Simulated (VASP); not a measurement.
# YB6 (Pm-3m) in VASP: a series of runs, part 2 of 2

VASP 6.6.1.

## 3. Relaxation of cell and atoms, PBEsol+D3(BJ)

This run uses another cell than the first one, of 9.77 Å³/atom, 1.031 times its volume.

Input file INCAR:

```
PREC = Accurate
ENCUT = 600
EDIFF = 1E-6
ISMEAR = 0
SIGMA = 0.1
LREAL = False
LASPH = True
NELM = 80
ALGO = Normal
ISIF = 3
LWAVE = False
LCHARG = False
GGA = PS
IVDW = 12
IBRION = 2
NSW = 80
EDIFFG = -0.005
```

Input file KPOINTS:

```
Automatic mesh
0
Gamma
  8 8 8
```

Input file POSCAR:

```
YB6
1.0
    4.0897680800      0.0000000000      0.0000000000
    0.0000000000      4.0897680800      0.0000000000
    0.0000000000      0.0000000000      4.0897680800
Y B
1 6
Direct
    0.0000000000      0.0000000000      0.0000000000
    0.8011341200      0.5000000000      0.5000000000
    0.1988658800      0.5000000000      0.5000000000
    0.5000000000      0.5000000000      0.8011341200
    0.5000000000      0.5000000000      0.1988658800
    0.5000000000      0.1988658800      0.5000000000
    0.5000000000      0.8011341200      0.5000000000
```

Potentials or basis: VASP PAW PBE potentials, release 64 (Y_sv, B).

On the command line:

```sh
$ cat potpaw_PBE.64/Y_sv/POTCAR potpaw_PBE.64/B/POTCAR > POTCAR
$ mpirun -np 1 vasp_std > vasp.out
```

OUTCAR:

```text
PREC = Accurate
   ENCUT = 600
   EDIFF = 1E-6
   ISMEAR = 0
   LREAL = False
   LASPH = True
   NELM = 80
   ISIF = 3
   GGA = PS
   IVDW = 12
   IBRION = 2
   NSW = 80
   EDIFFG = -0.005
 IVDW          = 12

 ion  position               nearest neighbor table
   1  0.000  0.000  0.000-   2 3.00   3 3.00   4 3.00   5 3.00   6 3.00   7 3.00   2 3.00   3 3.00
                             6 3.00   7 3.00   2 3.00   3 3.00   4 3.00   5 3.00   2 3.00   3 3.00
   2  0.801  0.500  0.500-   3 1.63   4 1.74   5 1.74   6 1.74   7 1.74   1 3.00   1 3.00   1 3.00
                             1 3.00
   3  0.199  0.500  0.500-   2 1.63   4 1.74   5 1.74   6 1.74   7 1.74   1 3.00   1 3.00   1 3.00
                             1 3.00
   4  0.500  0.500  0.801-   5 1.63   3 1.74   2 1.74   6 1.74   7 1.74   1 3.00   1 3.00   1 3.00
                             1 3.00
   5  0.500  0.500  0.199-   4 1.63   3 1.74   2 1.74   6 1.74   7 1.74   1 3.00   1 3.00   1 3.00
                             1 3.00
   6  0.500  0.199  0.500-   7 1.63   3 1.74   4 1.74   5 1.74   2 1.74   1 3.00   1 3.00   1 3.00
                             1 3.00
   7  0.500  0.801  0.500-   6 1.63   3 1.74   4 1.74   5 1.74   2 1.74   1 3.00   1 3.00   1 3.00
                             1 3.00

  LATTYP: Found a simple cubic cell.
 ALAT       =     4.0897680800

  Lattice vectors:

 A1 = (   4.0897680800,   0.0000000000,   0.0000000000)
 A2 = (   0.0000000000,   4.0897680800,   0.0000000000)
 A3 = (   0.0000000000,   0.0000000000,   4.0897680800)

Analysis of symmetry for initial positions (statically):
=====================================================================
 Subroutine PRICEL returns:
 Original cell was already a primitive cell.

 Routine SETGRP: Setting up the symmetry group for a
 simple cubic supercell.

 Subroutine GETGRP returns: Found 48 space group operations
 (whereof 48 operations were pure point group operations)
 out of a pool of 48 trial point group operations.

The static configuration has the point symmetry O_h .

Analysis of symmetry for dynamics (positions and initial velocities):
=====================================================================
 Subroutine PRICEL returns:
 Original cell was already a primitive cell.

 Routine SETGRP: Setting up the symmetry group for a
 simple cubic supercell.

 Subroutine GETGRP returns: Found 48 space group operations
 (whereof 48 operations were pure point group operations)
 out of a pool of 48 trial point group operations.

The dynamic configuration has the point symmetry O_h .

 Subroutine INISYM returns: Found 48 space group operations
 (whereof 48 operations are pure point group operations),
 and found     1 'primitive' translations

----------------------------------------------------------------------------------------

                                     Primitive cell

  volume of cell :      68.4063

  direct lattice vectors                    reciprocal lattice vectors
     4.089768080  0.000000000  0.000000000     0.244512642  0.000000000  0.000000000
     0.000000000  4.089768080  0.000000000     0.000000000  0.244512642  0.000000000
     0.000000000  0.000000000  4.089768080     0.000000000  0.000000000  0.244512642

  length of vectors
     4.089768080  4.089768080  4.089768080     0.244512642  0.244512642  0.244512642

  position of ions in fractional coordinates (direct lattice)
     0.000000000  0.000000000  0.000000000
     0.801134120  0.500000000  0.500000000
     0.198865880  0.500000000  0.500000000
     0.500000000  0.500000000  0.801134120
     0.500000000  0.500000000  0.198865880
     0.500000000  0.198865880  0.500000000
     0.500000000  0.801134120  0.500000000

  ion indices of the primitive-cell ions
   primitive index   ion index
                 1           1
                 2           2
                 3           3
                 4           4
                 5           5
                 6           6
                 7           7
[... 21 lines left out ...]

 Subroutine IBZKPT returns following result:
 ===========================================

 Found     35 irreducible k-points:

 Following reciprocal coordinates:
            Coordinates               Weight
  0.000000  0.000000  0.000000      1.000000
  0.125000  0.000000  0.000000      6.000000
  0.250000  0.000000  0.000000      6.000000
  0.375000  0.000000  0.000000      6.000000
  0.500000  0.000000  0.000000      3.000000
  0.125000  0.125000  0.000000     12.000000
[... 16 lines left out ...]
  0.375000  0.375000  0.125000     24.000000
  0.500000  0.375000  0.125000     24.000000
 [... further k-points ...]
   k-points           NKPTS =     35   k-points in BZ     NKDIM =     35   number of bands    NBANDS=     18
   number of dos      NEDOS =    301   number of ions     NIONS =      7
   total plane-waves  NPLWV =  46656
   dimension x,y,z NGX =    36 NGY =   36 NGZ =   36
   dimension x,y,z NGXF=    72 NGYF=   72 NGZF=   72
   ions per type =               1   6
   NGX,Y,Z   is equivalent  to a cutoff of  14.63, 14.63, 14.63 a.u.
   NGXF,Y,Z  is equivalent  to a cutoff of  29.27, 29.27, 29.27 a.u.
 SYSTEM =  unknown system
   PREC   = accura    normal or accurate (medium, high low for compatibility)
   ISTART =      0    job   : 0-new  1-cont  2-samecut
   ICHARG =      2    charge: 1-file 2-atom 10-const
   ISPIN  =      1    spin polarized calculation?
   LNONCOLLINEAR =      F non collinear calculations
   LSORBIT =      F    spin-orbit coupling
   LASPH  =      T    aspherical Exc in radial PAW
   ENCUT  =  600.0 eV  44.10 Ry    6.64 a.u.   8.17  8.17  8.17*2*pi/ulx,y,z
   NELM   =     80;   NELMIN=  2; NELMDL= -5     # of ELM steps
   EDIFF  = 0.1E-05   stopping-criterion for ELM
   LREAL  =      F    real-space projection
   EDIFFG = -.5E-02   stopping-criterion for IOM
   NSW    =     80    number of steps for IOM
   IBRION =      2    ionic relax: 0-MD 1-quasi-New 2-CG
   NFREE  =      1    steps in history (QN), initial steepest desc. (CG)
   ISIF   =      3    stress and relaxation
   ISYM   =      2    0-nonsym 1-usesym 2-fastsym
   POTIM  = 0.5000    time-step for ionic-motion
   TEBEG  =    0.0;   TEEND  =   0.0 temperature during run
   PSTRESS=    0.0 pullay stress
   NELECT =      29.0000    total number of electrons
   NUPDOWN=      -1.0000    fix difference up-down
   EMIN   =  10.00;   EMAX   =-10.00  energy-range for DOS
   EFERMI =   0.00;   METHOD = LEGACY
   ISMEAR =     0;   SIGMA  =   0.10  broadening in eV -4-tet -1-fermi 0-gaus
   EFERMI_NEDOS =   21; number of points for ismear=-14 and -15
   IALGO  =     38    algorithm
   IMIX   =      4    mixing-type and parameters
     AMIX     =   0.40;   BMIX     =  1.00
     AMIX_MAG =   1.60;   BMIX_MAG =  1.00
  volume/ion in A,a.u.               =       9.77        65.95
  Fermi-wavevector in a.u.,A,eV,Ry     =   1.229822  2.324026 20.578287  1.512461
  Thomas-Fermi vector in A             =   2.364694
   LORBIT       =      0    0 simple, 1 ext, 2 COOP (PROOUT), +10 PAW based schemes
   GGA     = PS    functional components
   LHFCALC =     F    Hartree Fock is set to
   AEXX    =    0.0000 exact exchange contribution
   IVDW    =    12    specifies the selected vdW correction
   LEPSILON=     F    determine dielectric tensor
   LRPA    =     F    only Hartree local field effects (RPA)
 conjugate gradient relaxation of ions
 non-spin polarized calculation
 Gauss-broadening in eV      SIGMA  =   0.10
  energy-cutoff  :      600.00
  volume of cell :       68.41
 maximum number of plane-waves:      2302
 NGX is ok and might be reduce to    36
   NGX = 17   NGY = 17   NGZ = 17

--------------------------------------- Ionic step        1  -------------------------------------------

 number of electron      29.0000000 magnetization

 Free energy of the ion-electron system (eV)
  ---------------------------------------------------
  ext. energy  EPLUGINS =         0.00000000
  ---------------------------------------------------
  free energy    TOTEN  =       -51.86975891 eV

  energy without entropy =      -51.86711224  energy(sigma->0) =      -51.86843557

------------------------ aborting loop because EDIFF is reached ----------------------------------------

 Edisp (eV)   -1.42460

 E8    (eV) :    -0.8864
[... 171 lines left out ...]
--------------------------------------- Ionic step        5  -------------------------------------------

 number of electron      29.0000000 magnetization

 Free energy of the ion-electron system (eV)
  ---------------------------------------------------
  ext. energy  EPLUGINS =         0.00000000
  ---------------------------------------------------
  free energy    TOTEN  =       -51.85863837 eV

  energy without entropy =      -51.85613372  energy(sigma->0) =      -51.85738605

 E-fermi :   6.6600     XC(G=0): -11.4230

 val. band max:        6.6580932262   @ k =   0.2500   0.2500   0.0000
 cond. band min:       6.7702980481   @ k =   0.1250   0.1250   0.0000
 fundamental gap:      0.1122048219
 Fermi energy:         6.6599812427

 k-point     1 :       0.0000    0.0000    0.0000
  band No.  band energies     occupation
      1     -37.2744      2.00000
      2     -17.2360      2.00000
      3     -17.2360      2.00000
      4     -17.2360      2.00000
      5      -9.5636      2.00000
      6      -2.0660      2.00000
[... 481 lines left out ...]
      5      -8.8745      2.00000
      6      -3.8408      2.00000
[... 10 lines left out ...]
     17       9.0730      0.00000
     18       9.6603      0.00000

 [... further k-points ...]

------------------------ aborting loop because EDIFF is reached ----------------------------------------

 Edisp (eV)   -1.46777

 E8    (eV) :    -0.9133
[... 30 lines left out ...]
  FREE ENERGIE OF THE ION-ELECTRON SYSTEM (eV)
  ---------------------------------------------------
  free  energy   TOTEN  =       -53.3264104471 eV

  energy  without entropy=      -53.3239057911  energy(sigma->0) =      -53.32515812

 reached required accuracy - stopping structural energy minimisation
```

Run time: 3.2 min. Hardware: 1 thread of AMD EPYC 7R13 (Zen 3), shared host; peak memory 0.23 GiB.

Results:

```yaml
Free_energy: -53.3264 eV
Relaxed_volume: 9.49 Å³/atom
Relaxed_cell: a = 4.050 Å, b = 4.050 Å, c = 4.050 Å, α = 90.00°, β = 90.00°, γ = 90.00°
Space_group_after_relaxing_to_0.05_Å: Pm-3m (No. 221)
Energy_gained_by_relaxing: 4.6 meV/atom
Ionic_steps: 5
Pressure_after_relaxing: 0.0 GPa
Band_gap_on_the_k_mesh: none (metal or under the smearing width)
Dispersion_energy_per_atom: -0.210 eV
```

Forces on the atoms (eV/Å):
```
Y    0.000  0.000  0.000
B    0.002  0.000  0.000
B   -0.002  0.000  0.000
B    0.000  0.000  0.002
B    0.000  0.000 -0.002
B    0.000 -0.002  0.000
B    0.000  0.002  0.000
```

The path:
```
step  energy change (eV)  largest force (eV/Å)  pressure (GPa)  volume (Å³)
   1              0.0000                0.0084           -5.07        68.41
   2             -0.0217                0.1533            3.07        65.39
   3             -0.0317                0.1004            0.03        66.45
   4             -0.0296                0.2510            0.00        66.37
   5             -0.0321                0.0021           -0.01        66.43
```

Final structure:
```
Y B
1.0
     4.04998    0.00000    0.00000
     0.00000    4.04998    0.00000
     0.00000    0.00000    4.04998
Y B
1 6
Direct
  0.00000 0.00000 0.00000
  0.80152 0.50000 0.50000
  0.19848 0.50000 0.50000
  0.50000 0.50000 0.80152
  0.50000 0.50000 0.19848
  0.50000 0.19848 0.50000
  0.50000 0.80152 0.50000
```

Caveat: the PAW data sets were made with another functional, which shifts forces and pressure a little; pairwise dispersion overbinds metals, which lowers pressure and volume.
